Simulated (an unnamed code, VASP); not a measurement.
# TaC in two plane-wave programs, part 2 of 3

One calculation is typed for both programs; each brings its own data sets. How far apart do they land? The cell is taken from a series of runs on this material, whose earlier steps may have relaxed, scaled, displaced or heated it; both programs get it as it stands.

VASP 6.6.1 and the unnamed code.

So far: The structure; the unnamed code: zone-centre phonons, PBEsol, pair 1.

## Step 3: VASP: zone-centre phonons, PBEsol, pair 1

Level of this step: PBEsol; plane waves and PAW (C, Ta_pv) (VASP).

The same cell, functional, mesh and smearing now go to VASP, with its own data sets.

Lines of VASP's logs that name or quote its potential files are left out.

The input, INCAR:

```
SYSTEM = TaC
PREC = Accurate
ENCUT = 600
EDIFF = 1E-08
NELM = 120
ISMEAR = 1
SIGMA = 0.2
LREAL = .FALSE.
ALGO = Normal
GGA = PS
NBANDS = 13
LASPH = .TRUE.
LORBIT = 11
LWAVE = .FALSE.
LCHARG = .FALSE.
ISIF = 2
IBRION = 8
GGA_COMPAT = .FALSE.
KPAR = 2
```

The input, POSCAR:

```
TaC
1.0
    0.0000000000      2.2119608758      2.2863542566
    2.2119608758      0.0000000000      2.2863542566
    2.2119608758      2.2119608758      0.0000000000
C Ta
1 1
Direct
    0.5000000000      0.5000000000      0.5000000000
    0.0000000000      0.0000000000      0.0000000000
```

The input, KPOINTS:

```
Automatic mesh
0
Gamma
16 16 16
0 0 0
```

Potentials, in the order of the species: C and Ta_pv (PBE family, release 64).

Started as:

```
$ mpirun -np 2 vasp_std
```

Numbers of over 12 decimals in the logs are rounded to 6 here.

The log of the run:

```text
[banner, memory and clock lines left out]
running    2 mpi-ranks, on    1 nodes
 distrk:  each k-point on    1 cores,    2 groups
 distr:  one band on    1 cores,    1 groups

 POSCAR found type information on POSCAR C Ta
 POSCAR found :  2 types and       2 ions
|                                                                             |
|               ----> ADVICE to this user running VASP <----                  |
|                                                                             |
|     You enforced a specific xc type in the INCAR file but a different       |
|     [... a line on the potential file left out ...]
|     I HOPE YOU KNOW WHAT YOU ARE DOING!                                     |
|                                                                             |

 LDA part: xc-table for (Slater+PW92), standard interpolation
 POSCAR, INCAR and KPOINTS ok, starting setup
 FFT: planning ... GRIDC
 FFT: planning ... GRID_SOFT
 FFT: planning ... GRID
 WAVECAR not read
 entering main loop
       N       E                     dE             d eps       ncg     rms          rms(c)
DAV:   1     0.875526298452E+02    0.87553E+02   -0.86504E+03  9074   0.126E+03
DAV:   2    -0.236529317829E+02   -0.11121E+03   -0.10626E+03 11004   0.317E+02
DAV:   3    -0.267262021495E+02   -0.30733E+01   -0.30395E+01 11185   0.470E+01
DAV:   4    -0.267493344101E+02   -0.23132E-01   -0.23117E-01  9994   0.439E+00
DAV:   5    -0.267494863453E+02   -0.15194E-03   -0.15193E-03 11249   0.330E-01    0.242E+01
DAV:   6    -0.235647120823E+02    0.31848E+01   -0.85139E+00 10589   0.260E+01    0.903E+00
DAV:   7    -0.235204277232E+02    0.44284E-01   -0.41365E-01 10369   0.499E+00    0.585E+00
DAV:   8    -0.234908166564E+02    0.29611E-01   -0.11447E-01 10819   0.257E+00    0.109E+00
DAV:   9    -0.234856968552E+02    0.51198E-02   -0.14858E-02 10524   0.776E-01    0.138E-01
DAV:  10    -0.234856390465E+02    0.57809E-04   -0.82909E-04 11434   0.347E-01    0.465E-02
DAV:  11    -0.234855959438E+02    0.43103E-04   -0.96175E-05 10699   0.969E-02    0.931E-03
DAV:  12    -0.234855962023E+02   -0.25847E-06   -0.74265E-06 10724   0.252E-02    0.376E-03
DAV:  13    -0.234855957935E+02    0.40876E-06   -0.23014E-07 10888   0.410E-03    0.269E-03
DAV:  14    -0.234855958001E+02   -0.66043E-08   -0.44705E-08 10069   0.199E-03
   1 F= -.23485596E+02 E0= -.23485583E+02  d E =-.393539E-04
 Linear response reoptimize wavefunctions to high precision
DAV:   1    -0.234855957965E+02    0.36298E-08   -0.54268E-10  7032   0.253E-04
DAV:   2    -0.234855957965E+02   -0.10914E-10   -0.87334E-11  4677   0.101E-04
 Linear response DOF=           4
 Linear response progress:
  Degree of freedom:   1/  4
       N       E                     dE             d eps       ncg     rms          rms(c)
RMM:   1    -0.124445912635E+00   -0.12445E+00    0.31520E-02 35523   0.215E+00
RMM:   2    -0.119898259588E+00    0.45477E-02   -0.35398E-03 27856   0.409E-01    0.149E-01
RMM:   3    -0.120233669863E+00   -0.33541E-03   -0.84811E-04 24730   0.182E-01    0.707E-02
RMM:   4    -0.121085829054E+00   -0.85216E-03   -0.43710E-04 26295   0.125E-01    0.176E-02
RMM:   5    -0.121127426995E+00   -0.41598E-04   -0.18516E-05 28725   0.334E-02    0.322E-03
RMM:   6    -0.121137649999E+00   -0.10223E-04   -0.14307E-06 28606   0.782E-03    0.132E-03
RMM:   7    -0.121129267738E+00    0.83823E-05   -0.17852E-07 29269   0.248E-03    0.227E-04
RMM:   8    -0.121131587981E+00   -0.23202E-05   -0.29699E-08 29871   0.803E-04    0.123E-04
RMM:   9    -0.121130388301E+00    0.11997E-05   -0.61584E-09 29343   0.300E-04    0.142E-05
RMM:  10    -0.121130339489E+00    0.48811E-07   -0.28959E-09 33048   0.937E-05    0.854E-06
RMM:  11    -0.121130393855E+00   -0.54365E-07   -0.43223E-09 31586   0.273E-05    0.229E-06
RMM:  12    -0.121130409232E+00   -0.15378E-07    0.24990E-09 30079   0.101E-05    0.951E-07
RMM:  13    -0.121130409618E+00   -0.38537E-09   -0.12390E-09 20548   0.361E-06    0.594E-07
 first order change of Fermi-energy   0.10704E-03
 force on displaced ion       1 direction 1 : -13.865   0.000   0.000
 Linear response progress:
  Degree of freedom:   2/  4
       N       E                     dE             d eps       ncg     rms          rms(c)
RMM:   1    -0.120924893703E+00   -0.12092E+00    0.42999E-02 20018   0.202E+00
RMM:   2    -0.117925679830E+00    0.29992E-02   -0.29917E-03 15596   0.373E-01    0.139E-01
RMM:   3    -0.118259131851E+00   -0.33345E-03   -0.71182E-04 13707   0.165E-01    0.661E-02
RMM:   4    -0.119061514547E+00   -0.80238E-03   -0.39201E-04 14387   0.118E-01    0.160E-02
RMM:   5    -0.119078351885E+00   -0.16837E-04   -0.15203E-05 16127   0.300E-02    0.277E-03
RMM:   6    -0.119081919737E+00   -0.35679E-05   -0.11386E-06 15909   0.701E-03    0.100E-03
RMM:   7    -0.119074274603E+00    0.76451E-05   -0.12625E-07 16606   0.211E-03    0.208E-04
RMM:   8    -0.119075870308E+00   -0.15957E-05   -0.27528E-08 16767   0.621E-04    0.103E-04
RMM:   9    -0.119074990595E+00    0.87971E-06   -0.54338E-09 16457   0.231E-04    0.144E-05
RMM:  10    -0.119074875114E+00    0.11548E-06   -0.10776E-08 18311   0.736E-05    0.759E-06
RMM:  11    -0.119074927121E+00   -0.52007E-07   -0.43796E-09 16929   0.229E-05    0.151E-06
RMM:  12    -0.119074941834E+00   -0.14713E-07   -0.55323E-10 16300   0.836E-06    0.695E-07
RMM:  13    -0.119074940576E+00    0.12576E-08   -0.18747E-10  9550   0.315E-06    0.228E-07
 first order change of Fermi-energy   0.49773E-04
 force on displaced ion       1 direction 3 :   0.000   0.000  -8.642
 Linear response progress:
  Degree of freedom:   3/  4
       N       E                     dE             d eps       ncg     rms          rms(c)
RMM:   1    -0.140816536189E+00   -0.14082E+00    0.11076E+01 16608   0.269E+01
RMM:   2    -0.170187416063E+00   -0.29371E-01   -0.28239E-02 24976   0.162E+00    0.127E-01
RMM:   3    -0.169125499439E+00    0.10619E-02   -0.19123E-03 29728   0.330E-01    0.619E-02
RMM:   4    -0.168309731764E+00    0.81577E-03   -0.28923E-04 31709   0.132E-01    0.211E-02
RMM:   5    -0.168065618417E+00    0.24411E-03   -0.25748E-05 32420   0.299E-02    0.499E-03
RMM:   6    -0.168045619187E+00    0.19999E-04   -0.86726E-06 31095   0.102E-02    0.104E-03
RMM:   7    -0.168040215920E+00    0.54033E-05   -0.35835E-06 32964   0.348E-03    0.378E-04
RMM:   8    -0.168041450289E+00   -0.12344E-05   -0.60543E-07 32449   0.150E-03    0.107E-04
RMM:   9    -0.168042615482E+00   -0.11652E-05   -0.57368E-07 31192   0.726E-04    0.448E-05
RMM:  10    -0.168043061609E+00   -0.44613E-06   -0.19292E-07 32067   0.393E-04    0.194E-05
RMM:  11    -0.168043307766E+00   -0.24616E-06   -0.85837E-08 33195   0.218E-04    0.256E-06
RMM:  12    -0.168043316311E+00   -0.85455E-08   -0.42665E-08 34458   0.120E-04    0.230E-06
 first order change of Fermi-energy   0.33811E-04
 force on displaced ion       2 direction 1 : -13.867   0.000   0.000
 Linear response progress:
  Degree of freedom:   4/  4
       N       E                     dE             d eps       ncg     rms          rms(c)
RMM:   1    -0.145696130879E+00   -0.14570E+00    0.10674E+01  9475   0.263E+01
RMM:   2    -0.173881094776E+00   -0.28185E-01   -0.28591E-02 13998   0.162E+00    0.105E-01
RMM:   3    -0.172987783505E+00    0.89331E-03   -0.17630E-03 16700   0.308E-01    0.518E-02
RMM:   4    -0.172267293379E+00    0.72049E-03   -0.21771E-04 17723   0.111E-01    0.196E-02
RMM:   5    -0.171992501539E+00    0.27479E-03   -0.21908E-05 18004   0.269E-02    0.389E-03
RMM:   6    -0.171993277323E+00   -0.77578E-06   -0.42411E-06 17147   0.960E-03    0.893E-04
RMM:   7    -0.171992114698E+00    0.11626E-05   -0.25794E-06 18641   0.326E-03    0.377E-04
RMM:   8    -0.171992525663E+00   -0.41096E-06   -0.16459E-06 17830   0.139E-03    0.101E-04
RMM:   9    -0.171993534241E+00   -0.10086E-05   -0.10556E-06 17777   0.639E-04    0.472E-05
RMM:  10    -0.171993968634E+00   -0.43439E-06   -0.53398E-07 17642   0.341E-04    0.209E-05
RMM:  11    -0.171994169651E+00   -0.20102E-06   -0.27129E-07 18438   0.190E-04    0.498E-06
RMM:  12    -0.171994262129E+00   -0.92478E-07   -0.15141E-07 18587   0.108E-04    0.109E-06
RMM:  13    -0.171994276734E+00   -0.14605E-07   -0.94118E-08 18733   0.605E-05    0.117E-06
RMM:  14    -0.171994218795E+00    0.57939E-07   -0.51552E-08 16254   0.413E-05    0.542E-06
RMM:  15    -0.171994284809E+00   -0.66014E-07   -0.34272E-08 15879   0.288E-05    0.179E-06
RMM:  16    -0.171994299861E+00   -0.15052E-07   -0.15514E-08 16581   0.165E-05    0.111E-06
RMM:  17    -0.171994313075E+00   -0.13214E-07   -0.11983E-08 14033   0.102E-05    0.504E-07
RMM:  18    -0.171994322227E+00   -0.91518E-08   -0.60732E-09 12521   0.719E-06    0.149E-07
 first order change of Fermi-energy   0.99396E-04
 force on displaced ion       2 direction 3 :   0.000   0.000  -8.639
 Linear response finished
```

Parts of OUTCAR (step 3):

```text
ion  position               nearest neighbor table
   1  0.500  0.500  0.500-   2 2.21   2 2.21   2 2.21   2 2.21   2 2.29   2 2.29
   2  0.000  0.000  0.000-   1 2.21   1 2.21   1 2.21   1 2.21   1 2.29   1 2.29

  LATTYP: Found a body centered tetragonal cell.
 ALAT       =     3.1281850700
 C/A-ratio  =     1.4617768485

 Subroutine GETGRP returns: Found 16 space group operations
 (whereof 16 operations were pure point group operations)

The static configuration has the point symmetry D_4h.

 Found    349 irreducible k-points:

   k-points           NKPTS =    349   k-points in BZ     NKDIM =    349   number of bands    NBANDS=     13

   dimension x,y,z NGX =    28 NGY =   28 NGZ =   28
   dimension x,y,z NGXF=    56 NGYF=   56 NGZF=   56

   ENCUT  =  600.0 eV  44.10 Ry    6.64 a.u.   6.35  6.35  6.25*2*pi/ulx,y,z

   NELECT =      15.0000    total number of electrons

 k-points in reciprocal lattice and weights: Automatic mesh
   0.00000000  0.00000000  0.00000000       0.000
   0.06250000  0.00000000  0.00000000       0.002
   0.12500000  0.00000000  0.00000000       0.002
   0.18750000  0.00000000  0.00000000       0.002
   0.25000000  0.00000000  0.00000000       0.002
   0.31250000  0.00000000  0.00000000       0.002
   0.37500000  0.00000000  0.00000000       0.002
   0.43750000  0.00000000  0.00000000       0.002
   0.50000000  0.00000000  0.00000000       0.001
[...]
-0.31250000  0.18750000  0.50000000       0.001
  -0.25000000  0.25000000  0.50000000       0.000

 average (electrostatic) potential at core
       1 -47.0472       2 -35.1741

  Total        0.1031028      0.1031028     -2.6886266      0.0000000      0.0000000      0.0000000
  in kB        7.3833364      7.3833364   -192.5363195      0.0000000      0.0000000      0.0000000
  external PRESSURE =     -59.2565489 kB  Pullay stress =       0.0000000 kB

  energy-cutoff  :      600.00
  volume of cell :       22.37
      direct lattice vectors                 reciprocal lattice vectors
     0.000000000  2.211960876  2.286354257    -0.226043781  0.226043781  0.218688770
     2.211960876  0.000000000  2.286354257     0.226043781 -0.226043781  0.218688770
     2.211960876  2.211960876  0.000000000     0.226043781  0.226043781 -0.218688770

 POSITION                                       TOTAL-FORCE (eV/Angst)
 -----------------------------------------------------------------------------------
      2.21196      2.21196      2.28635         0.000000     -0.000000      0.000000
      0.00000      0.00000      0.00000         0.000000      0.000000     -0.000000
 -----------------------------------------------------------------------------------
    total drift:                                0.000000      0.000000      0.000000

 Eigenvectors and eigenvalues of the dynamical matrix
 ----------------------------------------------------

   1 f  =   17.344915 THz   108.981318 2PiTHz  578.564103 cm-1    71.732774 meV
             X         Y         Z           dx          dy          dz
      2.211961  2.211961  2.286354     0.968373   -0.000000    0.000000
      0.000000  0.000000  0.000000    -0.249508    0.000000    0.000000

   2 f  =   17.344915 THz   108.981318 2PiTHz  578.564103 cm-1    71.732774 meV
             X         Y         Z           dx          dy          dz
      2.211961  2.211961  2.286354     0.000000    0.968373   -0.000000
      0.000000  0.000000  0.000000     0.000000   -0.249508    0.000000

   3 f  =   13.693295 THz    86.037510 2PiTHz  456.759156 cm-1    56.630892 meV
             X         Y         Z           dx          dy          dz
      2.211961  2.211961  2.286354    -0.000000    0.000000    0.968386
      0.000000  0.000000  0.000000    -0.000000    0.000000   -0.249455

   4 f/i=    0.000288 THz     0.001812 2PiTHz    0.009620 cm-1     0.001193 meV
             X         Y         Z           dx          dy          dz
      2.211961  2.211961  2.286354     0.011313    0.249252    0.000000
      0.000000  0.000000  0.000000     0.043907    0.967377    0.000000

   5 f/i=    0.000288 THz     0.001812 2PiTHz    0.009620 cm-1     0.001193 meV
             X         Y         Z           dx          dy          dz
      2.211961  2.211961  2.286354    -0.249252    0.011313    0.000000
      0.000000  0.000000  0.000000    -0.967377    0.043907    0.000000

   6 f/i=    0.000520 THz     0.003269 2PiTHz    0.017355 cm-1     0.002152 meV
             X         Y         Z           dx          dy          dz
      2.211961  2.211961  2.286354     0.000000   -0.000000    0.249455
      0.000000  0.000000  0.000000     0.000000   -0.000000    0.968386

 ELASTIC MODULI CONTR FROM IONIC RELAXATION (kBar)
 Direction    XX          YY          ZZ          XY          YZ          ZX
 --------------------------------------------------------------------------------
 XX           0.0000      0.0000      0.0000      0.0000      0.0000      0.0000
 YY           0.0000      0.0000      0.0000      0.0000      0.0000      0.0000
 ZZ           0.0000      0.0000      0.0000      0.0000      0.0000      0.0000
 XY           0.0000      0.0000      0.0000      0.0000      0.0000      0.0000
 YZ           0.0000      0.0000      0.0000      0.0000      0.0000      0.0000
 ZX           0.0000      0.0000      0.0000      0.0000      0.0000      0.0000
 --------------------------------------------------------------------------------
```

## Step 4: Differences

Known differences besides the potentials themselves: the data sets hold 17 valence electrons in the unnamed code (on its PAW soft_1 files) and 15 in VASP; the cutoff is 420 eV in the unnamed code and 600 eV in VASP; the unnamed code makes its cores anew for this functional, VASP keeps those of its PBE data sets. Total energies have different zeros and are not compared.

The two programs side by side:

| quantity | unnamed code | VASP | difference |
| --- | --- | --- | --- |
| optical mode 1 (cm⁻¹) | 456.4 | 456.8 | -0.07 % |
| optical mode 2 to 3 (cm⁻¹) | 577.5 | 578.6 | -0.19 % |

Modes are paired by rising frequency, not by their patterns, so a pair may set unlike modes beside each other; they are those without the splitting of longitudinal modes.

(Continued in part 3 of 3.)

[Lines on the potential files, build, host, timing and source positions are cut from VASP's logs without a mark.]

[Logs are printed without paths, hosts, clocks, repeated set-up lines and the standing remarks that a program may print on its own settings, such as how far it seeks lower states.]

[Hosts, paths, dates, database ids (printed as entryN), source tags and the programs' standing remarks are cut or masked in the printed files.]

[VASP runs that did not converge can be left out without a line of their own.]
